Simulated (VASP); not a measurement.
**How SCF solver and SCF threshold change a VASP run on LaCo3CuNi**

How sensitive are energy, pressure and forces of LaCo3CuNi to the SCF solver and SCF threshold? The series runs use PBE, on a cell relaxed with PBE. The SCF solver tried: ALGO = Normal; ALGO = Fast; ALGO = VeryFast; ALGO = All; ALGO = Damped; AMIX = 0.1, BMIX = 0.01; AMIX = 0.8; IMIX = 1, AMIX = 0.2. The SCF threshold tried: EDIFF = 0.01; EDIFF = 0.001; EDIFF = 1E-04; EDIFF = 1E-05; EDIFF = 1E-06; EDIFF = 1E-08. The cell is invented: it takes the structure of a Materials Project entry for LaCuNi4 (space group 187 there), with some of its atoms replaced by other elements, volume scaled by an estimate. It may not be a known or stable phase.

Method: PBE, spin-polarised from a ferromagnetic start; plane waves and PAW (La, Cu, Ni, Co); invented cell, in VASP 6.6.1.

## Step 1: Starting point

Before any relaxation, the start is as follows. It takes space group P-6m2 (No. 187, hexagonal). Conventional cell: a = 5.003 Å, b = 5.003 Å, c = 3.948 Å, α = 90.00°, β = 90.00°, γ = 120.00°. Nearest to La lie 3 Ni at 2.89 Å and 3 Cu at 2.89 Å and 12 Co at 3.19 Å. Nearest to Cu lie 6 Co at 2.45 Å and 3 Ni at 2.89 Å and 3 La at 2.89 Å. Ni has 6 Co at 2.44 Å and 3 La at 2.89 Å and 3 Cu at 2.89 Å nearest. Co has 2 Ni at 2.44 Å and 2 Cu at 2.45 Å and 4 Co at 2.49 to 2.52 Å and 4 La at 3.19 Å nearest. It derives from LaCuNi4. it takes the structure of a Materials Project entry for LaCuNi4 (space group 187 there), with some of its atoms replaced by other elements, volume scaled by an estimate. Farther neighbours are not listed.

As a file:

```
La Cu Ni Co
1.0
     5.00312    0.00000    0.00000
    -2.50156    4.33283    0.00000
     0.00000    0.00000    3.94821
La Cu Ni Co
1 1 1 3
Direct
  0.66667 0.33333 0.00000
  0.00000 0.00000 0.00000
  0.33333 0.66667 0.00000
  0.66472 0.83236 0.50000
  0.16764 0.83236 0.50000
  0.16764 0.33528 0.50000
```

## Step 2: Relaxation of the start cell

The start need not lie at this functional's minimum. ISIF = 3 frees volume, shape and positions, and EDIFFG sets the threshold on forces and stress at which the search stops. PBE, the usual starting point, adds the gradient of the density.

Input file INCAR:

```
SYSTEM = LaCo3CuNi
PREC = Accurate
ENCUT = 400
EDIFF = 1E-06
NELM = 100
ISMEAR = -1
SIGMA = 0.05
LREAL = .FALSE.
ALGO = Normal
GGA = PE
ISPIN = 2
MAGMOM = 0 0.6 1 2 2 2
LMAXMIX = 6
LORBIT = 11
LWAVE = .FALSE.
LCHARG = .FALSE.
KPAR = 2
IBRION = 2
NSW = 60
ISIF = 3
EDIFFG = -0.01
```

Input file POSCAR:

```
LaCo3CuNi
1.0
    5.0031230000      0.0000000000      0.0000000000
   -2.5015610000      4.3328310000      0.0000000000
    0.0000000000      0.0000000000      3.9482140000
La Cu Ni Co
1 1 1 3
Direct
    0.6666666700      0.3333333300      0.0000000000
    0.0000000000      0.0000000000      0.0000000000
    0.3333333300      0.6666666700      0.0000000000
    0.6647169700      0.8323584800      0.5000000000
    0.1676415200      0.8323584800      0.5000000000
    0.1676415200      0.3352830300      0.5000000000
```

Input file KPOINTS:

```
Automatic mesh
0
Gamma
5 5 5
0 0 0
```

Potentials, in the order of the species: La, Cu, Ni and Co (PBE family, release 64).

On the command line:

```sh
$ mpirun -np 2 vasp_std
```

The log of the run:

```text
[banner, memory and clock lines left out]
running    2 mpi-ranks, on    1 nodes
 distrk:  each k-point on    1 cores,    2 groups
 distr:  one band on    1 cores,    1 groups

 POSCAR found type information on POSCAR LaCuNiCo
 POSCAR found :  4 types and       6 ions
 LDA part: xc-table for (Slater+PW92), standard interpolation
 POSCAR, INCAR and KPOINTS ok, starting setup
 FFT: planning ... GRIDC
 FFT: planning ... GRID_SOFT
 FFT: planning ... GRID
 WAVECAR not read
 entering main loop
       N       E                     dE             d eps       ncg     rms          rms(c)
DAV:   1     0.436333362514E+03    0.43633E+03   -0.20075E+04  2404   0.197E+03
DAV:   2     0.253821068829E+02   -0.41095E+03   -0.38872E+03  2556   0.369E+02
DAV:   3    -0.341160199811E+02   -0.59498E+02   -0.53791E+02  2528   0.169E+02
DAV:   4    -0.446406772189E+02   -0.10525E+02   -0.99568E+01  4599   0.560E+01
DAV:   5    -0.452146405157E+02   -0.57396E+00   -0.56318E+00  3913   0.162E+01    0.321E+01
DAV:   6    -0.627511680334E+02   -0.17537E+02   -0.46154E+02  4304   0.301E+02    0.572E+01
DAV:   7    -0.412728426455E+02    0.21478E+02   -0.17101E+02  3460   0.197E+02    0.242E+01
DAV:   8    -0.366849015971E+02    0.45879E+01   -0.37470E+01  3576   0.865E+01    0.802E+00
DAV:   9    -0.362264324845E+02    0.45847E+00   -0.73338E+00  3403   0.367E+01    0.638E+00
DAV:  10    -0.359435619487E+02    0.28287E+00   -0.23039E+00  3776   0.260E+01    0.354E+00
DAV:  11    -0.357571771525E+02    0.18638E+00   -0.41191E+00  4198   0.260E+01    0.519E+00
DAV:  12    -0.356937076074E+02    0.63470E-01   -0.11514E+00  4236   0.143E+01    0.139E+00
DAV:  13    -0.356392945895E+02    0.54413E-01   -0.25327E-01  4225   0.496E+00    0.544E-01
DAV:  14    -0.356404309264E+02   -0.11363E-02   -0.43298E-02  4210   0.172E+00    0.281E-01
DAV:  15    -0.356399038985E+02    0.52703E-03   -0.58106E-03  3829   0.934E-01    0.123E-01
DAV:  16    -0.356399760055E+02   -0.72107E-04   -0.67490E-04  4162   0.394E-01    0.793E-02
DAV:  17    -0.356400026260E+02   -0.26620E-04   -0.16488E-04  4520   0.177E-01    0.516E-02
DAV:  18    -0.356400043388E+02   -0.17129E-05   -0.35307E-05  3683   0.574E-02    0.295E-02
DAV:  19    -0.356399973562E+02    0.69826E-05   -0.10981E-05  4160   0.398E-02    0.176E-02
DAV:  20    -0.356399930433E+02    0.43129E-05   -0.10615E-05  3992   0.304E-02    0.981E-03
DAV:  21    -0.356399919713E+02    0.10721E-05   -0.22864E-06  2188   0.142E-02    0.613E-03
DAV:  22    -0.356399914930E+02    0.47830E-06   -0.95794E-07  1821   0.128E-02
   1 F= -.35639991E+02 E0= -.35611447E+02  d E =-.356400E+02  mag=     3.7540
 curvature:   0.00 expect dE= 0.000E+00 dE for cont linesearch  0.000E+00
 trial: gam= 0.00000 g(F)=  0.147E-02 g(S)=  0.126E+00 ort = 0.000E+00 (trialstep = 0.100E+01)
 search vector abs. value=  0.128E+00
 bond charge predicted
       N       E                     dE             d eps       ncg     rms          rms(c)
DAV:   1    -0.376826409876E+02   -0.20426E+01   -0.34116E+01  2756   0.752E+01    0.126E+01
DAV:   2    -0.392440865068E+02   -0.15614E+01   -0.38074E+01  3232   0.750E+01    0.214E+01
DAV:   3    -0.362680319161E+02    0.29761E+01   -0.27740E+01  4169   0.814E+01    0.990E+00
DAV:   4    -0.357898114955E+02    0.47822E+00   -0.80432E+00  3556   0.569E+01    0.622E+00
DAV:   5    -0.357907981361E+02   -0.98664E-03   -0.29789E+00  4203   0.303E+01    0.323E+00
DAV:   6    -0.357238215487E+02    0.66977E-01   -0.43523E-01  3501   0.147E+01    0.184E+00
DAV:   7    -0.356844497475E+02    0.39372E-01   -0.17694E-01  4522   0.489E+00    0.912E-01
DAV:   8    -0.356765806744E+02    0.78691E-02   -0.44306E-02  4440   0.235E+00    0.356E-01
DAV:   9    -0.356767108531E+02   -0.13018E-03   -0.82411E-03  3847   0.103E+00    0.270E-01
DAV:  10    -0.356765920543E+02    0.11880E-03   -0.20184E-03  3632   0.706E-01    0.119E-01
DAV:  11    -0.356766182114E+02   -0.26157E-04   -0.75531E-04  4327   0.448E-01    0.529E-02
DAV:  12    -0.356766168902E+02    0.13212E-05   -0.13075E-04  3720   0.130E-01    0.286E-02
DAV:  13    -0.356766105153E+02    0.63749E-05   -0.49722E-05  4474   0.132E-01    0.809E-03
DAV:  14    -0.356766122773E+02   -0.17620E-05   -0.12606E-05  3629   0.300E-02    0.559E-03
DAV:  15    -0.356766129035E+02   -0.62627E-06   -0.13227E-06  1925   0.260E-02
   2 F= -.35676613E+02 E0= -.35646081E+02  d E =-.366214E-01  mag=     3.9364
[... from here on, the cycles between the ionic steps are left out ...]
   3 F= -.35683644E+02 E0= -.35653775E+02  d E =-.436527E-01  mag=     3.8629
   4 F= -.35693911E+02 E0= -.35664648E+02  d E =-.102667E-01  mag=     3.8694
   5 F= -.35695008E+02 E0= -.35666023E+02  d E =-.113637E-01  mag=     3.8785
   6 F= -.35694998E+02 E0= -.35666074E+02  d E =-.113543E-01  mag=     3.8804
   7 F= -.35695010E+02 E0= -.35666065E+02  d E =-.113658E-01  mag=     3.8797
   8 F= -.35695224E+02 E0= -.35666237E+02  d E =-.214486E-03  mag=     3.8867
   9 F= -.35695232E+02 E0= -.35666228E+02  d E =-.222459E-03  mag=     3.8901
  10 F= -.35695236E+02 E0= -.35666238E+02  d E =-.225857E-03  mag=     3.8887
  11 F= -.35695236E+02 E0= -.35666238E+02  d E =-.226203E-03  mag=     3.8888
  12 F= -.35695265E+02 E0= -.35666316E+02  d E =-.288646E-04  mag=     3.8829
 trial-energy change:   -0.000029  1 .order   -0.000003   -0.000080    0.000074
 step:   0.7839(harm=  0.5657)  dis= 0.00062  next Energy=   -35.695275 (dE=-0.386E-04)
 bond charge predicted
       N       E                     dE             d eps       ncg     rms          rms(c)
DAV:   1    -0.356953428597E+02   -0.77227E-04   -0.19912E-03  2894   0.443E-01    0.863E-02
DAV:   2    -0.356954623197E+02   -0.11946E-03   -0.18800E-03  3080   0.581E-01    0.141E-01
DAV:   3    -0.356953108440E+02    0.15148E-03   -0.99039E-04  3064   0.626E-01    0.884E-02
DAV:   4    -0.356952693479E+02    0.41496E-04   -0.27258E-04  2912   0.325E-01    0.210E-02
DAV:   5    -0.356952683815E+02    0.96639E-06   -0.55162E-05  3872   0.164E-01    0.117E-02
DAV:   6    -0.356952674091E+02    0.97247E-06   -0.14032E-05  3617   0.586E-02    0.678E-03
DAV:   7    -0.356952669204E+02    0.48869E-06   -0.16904E-06  1902   0.169E-02
  13 F= -.35695267E+02 E0= -.35666306E+02  d E =-.307517E-04  mag=     3.8845
 curvature:  -0.28 expect dE=-0.930E-05 dE for cont linesearch -0.108E-05
 trial: gam= 0.00000 g(F)=  0.281E-05 g(S)=  0.308E-04 ort =-0.185E-04 (trialstep = 0.103E+01)
 search vector abs. value=  0.336E-04
 reached required accuracy - stopping structural energy minimisation
```

Wall time 3.6 min (2 MPI ranks of Intel Xeon 6975P-C (Granite Rapids), shared host); peak memory 0.52 GiB; 7.2 min of CPU time.

The logs omit lines about the potential files and the build; timing stands in the text.

OUTCAR, selected parts (step 2):

```text
ion  position               nearest neighbor table
   1  0.667  0.333  0.000-   3 2.89   2 2.89   2 2.89   3 2.89   3 2.89   2 2.89   4 3.19   4 3.19
                             4 3.19   4 3.19   5 3.19   5 3.19   5 3.19   5 3.19   6 3.19   6 3.19
   2  0.000  0.000  0.000-   6 2.45   6 2.45   5 2.45   5 2.45   4 2.45   4 2.45   3 2.89   1 2.89
                             3 2.89   1 2.89   1 2.89   3 2.89
   3  0.333  0.667  0.000-   5 2.44   5 2.44   6 2.44   6 2.44   4 2.44   4 2.44   1 2.89   2 2.89
                             2 2.89   1 2.89   1 2.89   2 2.89
   4  0.665  0.832  0.500-   3 2.44   3 2.44   2 2.45   2 2.45   6 2.49   5 2.49   6 2.52   5 2.52
                             1 3.19   1 3.19   1 3.19   1 3.19
   5  0.168  0.832  0.500-   3 2.44   3 2.44   2 2.45   2 2.45   6 2.49   4 2.49   6 2.52   4 2.52
                             1 3.19   1 3.19   1 3.19   1 3.19
   6  0.168  0.335  0.500-   3 2.44   3 2.44   2 2.45   2 2.45   5 2.49   4 2.49   5 2.52   4 2.52
                             1 3.19   1 3.19   1 3.19   1 3.19

  LATTYP: Found a hexagonal cell.
 ALAT       =     5.0031230000
 C/A-ratio  =     0.7891498970

 Subroutine GETGRP returns: Found 12 space group operations
 (whereof 12 operations were pure point group operations)

The static configuration has the point symmetry D_3h.

 Found     15 irreducible k-points:

   k-points           NKPTS =     15   k-points in BZ     NKDIM =     15   number of bands    NBANDS=     39

   dimension x,y,z NGX =    36 NGY =   36 NGZ =   28
   dimension x,y,z NGXF=    72 NGYF=   72 NGZF=   56

   ENCUT  =  400.0 eV  29.40 Ry    5.42 a.u.   8.16  8.16  6.44*2*pi/ulx,y,z

   NELECT =      59.0000    total number of electrons

 k-points in reciprocal lattice and weights: Automatic mesh
   0.00000000  0.00000000  0.00000000       0.008
   0.20000000  0.00000000  0.00000000       0.048
   0.40000000  0.00000000  0.00000000       0.048
   0.20000000  0.20000000  0.00000000       0.048
   0.40000000  0.20000000  0.00000000       0.048
   0.00000000  0.00000000  0.20000000       0.016
   0.20000000  0.00000000  0.20000000       0.096
   0.40000000  0.00000000  0.20000000       0.096
   0.20000000  0.20000000  0.20000000       0.096
[...]
0.20000000  0.20000000  0.40000000       0.096
   0.40000000  0.20000000  0.40000000       0.096

 average (electrostatic) potential at core
       1 -93.8997       2 -62.3836       3 -82.0582       4 -79.2183       5 -79.2183
       6 -79.2183

 E-fermi :   9.1298

 spin component 1
 k-point     1 :       0.0000    0.0000    0.0000
  band No.  band energies     occupation
    ...
     26       7.9777      1.00000
     27       7.9777      1.00000
     28       8.4418      1.00000
     29       8.4418      1.00000
     30       8.9267      0.98307
     31       9.2767      0.05034
     32      10.2748      0.00000
     33      10.2809      0.00000
     34      10.2809      0.00000
     35      11.0723      0.00000
    ...

 k-point     2 :       0.2000    0.0000    0.0000
  band No.  band energies     occupation
    ...
     27       7.9332      1.00000
     28       8.0193      1.00000
     29       8.4529      1.00000
     30       8.5275      0.99999
     31       8.5479      0.99999
     32      10.2971      0.00000
     33      10.4102      0.00000
     34      10.4862      0.00000
     35      11.4540      0.00000
     36      11.6577      0.00000
    ...

 k-point     3 :       0.4000    0.0000    0.0000
  band No.  band energies     occupation
    ...
     27       7.8195      1.00000
     28       7.9093      1.00000
     29       8.0353      1.00000
     30       8.0410      1.00000
     31       8.4682      1.00000
     32       9.4472      0.00175
     33      10.7444      0.00000
     34      10.8378      0.00000
     35      11.7181      0.00000
     36      11.9077      0.00000
    ...

 k-point     4 :       0.2000    0.2000    0.0000
  band No.  band energies     occupation
    ...
     27       7.8596      1.00000
     28       7.8996      1.00000
     29       8.0299      1.00000
     30       8.3302      1.00000
     31       8.4662      1.00000
     32       9.2802      0.04711
     33      10.6756      0.00000
     34      10.7722      0.00000
     35      11.7600      0.00000
     36      11.9433      0.00000
    ...

 k-point     5 :       0.4000    0.2000    0.0000
  band No.  band energies     occupation
    ...
     28       7.8848      1.00000
     29       8.0091      1.00000
     30       8.0751      1.00000
     31       8.4742      1.00000
     32       8.8158      0.99813
     33      10.7580      0.00000
     34      11.0851      0.00000
     35      11.8557      0.00000
     36      11.9563      0.00000
     37      11.9590      0.00000
    ...

 k-point     6 :       0.0000    0.0000    0.2000
  band No.  band energies     occupation
    ...
     27       8.0363      1.00000
     28       8.1808      1.00000
     29       8.1808      1.00000
     30       8.7061      0.99979
     31       8.9268      0.98305
     32       9.3917      0.00528
     33       9.9977      0.00000
     34       9.9977      0.00000
     35      10.8180      0.00000
     36      10.8180      0.00000
    ...

  Total        0.0432639      0.0432639      0.0093658      0.0000000      0.0000000     -0.0000000
  in kB        0.7898859      0.7898857      0.1709946      0.0000001      0.0000000     -0.0000000
  external PRESSURE =       0.5835888 kB  Pullay stress =       0.0000000 kB

  energy-cutoff  :      400.00
  volume of cell :       87.75
      direct lattice vectors                 reciprocal lattice vectors
     4.984214093 -0.000000002  0.000000000     0.200633436  0.115835762  0.000000000
    -2.492106550  4.316455415  0.000000000     0.000000000  0.231671569  0.000000000
     0.000000000 -0.000000000  4.078945286    -0.000000000 -0.000000000  0.245161415

 POSITION                                       TOTAL-FORCE (eV/Angst)
 -----------------------------------------------------------------------------------
      2.49211      1.43882      0.00000        -0.000000     -0.000000     -0.000000
      0.00000      0.00000      0.00000        -0.000000     -0.000000     -0.000000
      0.00000      2.87764      0.00000        -0.000000      0.000000     -0.000000
      1.23476      3.59053      2.03947         0.003813      0.002202      0.000000
     -1.23476      3.59053      2.03947        -0.003813      0.002202      0.000000
      0.00000      1.45186      2.03947        -0.000000     -0.004403     -0.000000
 -----------------------------------------------------------------------------------
    total drift:                               -0.000020      0.000013      0.000000

  FREE ENERGIE OF THE ION-ELECTRON SYSTEM (eV)
  ---------------------------------------------------
  free  energy   TOTEN  =       -35.6952669204 eV

  energy  without entropy=      -35.6373455431  energy(sigma->0) =      -35.66630623

 reached required accuracy - stopping structural energy minimisation

 total charge
# of ion       s       p       d       f       tot
--------------------------------------------------
    1        2.043   5.625   0.826   0.182   8.676
    2        0.530   0.401   9.139   0.000  10.070
    3        0.536   0.424   8.356   0.000   9.317
    4        0.490   0.413   7.253   0.000   8.156
    5        0.490   0.413   7.253   0.000   8.156
    6        0.490   0.413   7.253   0.000   8.156
--------------------------------------------------
tot          4.579   7.690  40.080   0.182  52.531

 magnetization (x)
# of ion       s       p       d       f       tot
--------------------------------------------------
    1       -0.007  -0.017  -0.135  -0.027  -0.186
    2       -0.012  -0.040   0.043   0.000  -0.009
    3       -0.014  -0.046   0.334   0.000   0.273
    4       -0.004  -0.025   1.407   0.000   1.378
    5       -0.004  -0.025   1.407   0.000   1.378
    6       -0.004  -0.025   1.407   0.000   1.378
--------------------------------------------------
tot         -0.045  -0.177   4.462  -0.027   4.213

[... 6 further parts left out ...]
```

CONTCAR:

```
LaCo3CuNi
   1.00000000000000
     4.9842140932093093   -0.0000000022833975    0.0000000000000000
    -2.4921065504718456    4.3164554147068195    0.0000000000000000
     0.0000000000000000   -0.0000000000000000    4.0789452858022441
  La              Cu              Ni              Co
     1     1     1     3
Direct
     0.6666666699999979    0.3333333300000021    0.0000000000000000
     0.0000000000000000    0.0000000000000000    0.0000000000000000
     0.3333333300000021    0.6666666699999979    0.0000000000000000
     0.6636453549797275    0.8318226724901021    0.5000000000000000
     0.1681773275103681    0.8318226724909306    0.5000000000000000
     0.1681773275098979    0.3363546450189736    0.5000000000000000
```

The magnetic state follows from one typed start and may not be the lowest. The k-mesh is coarse for a metal. LASPH is off, so gradient terms of the non-spherical density inside the spheres are left out; for open d or f shells this can shift gaps and moments. The run keeps the 12 symmetry operations of its start, so it cannot find a distortion of lower symmetry.

Step by step:

```tsv
step	energy less that of the first step (eV)	largest force (eV/Å)	pressure (GPa)	volume (Å³)
1	0.0000	0.1008	3.55	85.59
2	-0.0366	0.0389	-2.44	89.55
3	-0.0437	0.0543	-0.85	88.37
4	-0.0539	0.0111	-0.20	87.92
5	-0.0550	0.0401	-0.08	87.73
6	-0.0550	0.0463	0.09	87.69
7	-0.0550	0.0437	0.10	87.71
8	-0.0552	0.0195	-0.02	87.79
9	-0.0552	0.0085	-0.16	87.83
10	-0.0552	0.0136	-0.07	87.82
11	-0.0552	0.0114	-0.08	87.82
12	-0.0553	0.0007	0.14	87.73
13	-0.0553	0.0044	0.06	87.75
```

```tsv
conventional cell, symmetrised	before	after	change
a (Å)	5.003	4.984	-0.4 %
b (Å)	5.003	4.984	-0.4 %
c (Å)	3.948	4.079	+3.3 %
volume (Å³/atom)	14.26	14.63	+2.5 %
```

The relaxed structure:

```
La Cu Ni Co
1.0
     4.98421    0.00000    0.00000
    -2.49211    4.31646    0.00000
     0.00000    0.00000    4.07895
La Cu Ni Co
1 1 1 3
Direct
  0.66667 0.33333 0.00000
  0.00000 0.00000 0.00000
  0.33333 0.66667 0.00000
  0.66365 0.83182 0.50000
  0.16818 0.83182 0.50000
  0.16818 0.33635 0.50000
```

This step gave:

```yaml
electrons: 59
bands: 39
irreducible_k_points: 15
symmetry_operations: 12
free_energy_toten: -35.70 eV
energy_at_zero_smearing: -35.67 eV
fermi_energy: 9.130 eV
pressure: 0.05836 GPa
moment_of_the_cell_from_the_last_line_of_the_log: 3.885 μB
metallic: yes
scf_cycles_over_all_ionic_steps: 126
```

Spin moment in the PAW sphere by atom:

```tsv
atom	spin moment in the PAW sphere (μB)
La1	-0.19
Cu2	-0.01
Ni3	0.27
Co4	1.38
Co5	1.38
Co6	1.38
```

It ends with a largest force of 0.004 eV/Å and a pressure of 0.06 GPa.

[end of part 1 of 5]

[Lines on the potential files, build, host, timing and source positions are cut from VASP's logs without a mark.]

[Logs are printed without paths, hosts, clocks, repeated set-up lines and the standing remarks that a program may print on its own settings, such as how far it seeks lower states.]

[Hosts, paths, dates, database ids (printed as entryN), source tags and the programs' standing remarks are cut or masked in the printed files.]

[A measured line is paired with the nearest computed mode of its activity, which favours agreement.]

[In band tables of VASP the shares of atoms and orbitals are scaled to a sum of 1 inside the atoms' spheres.]
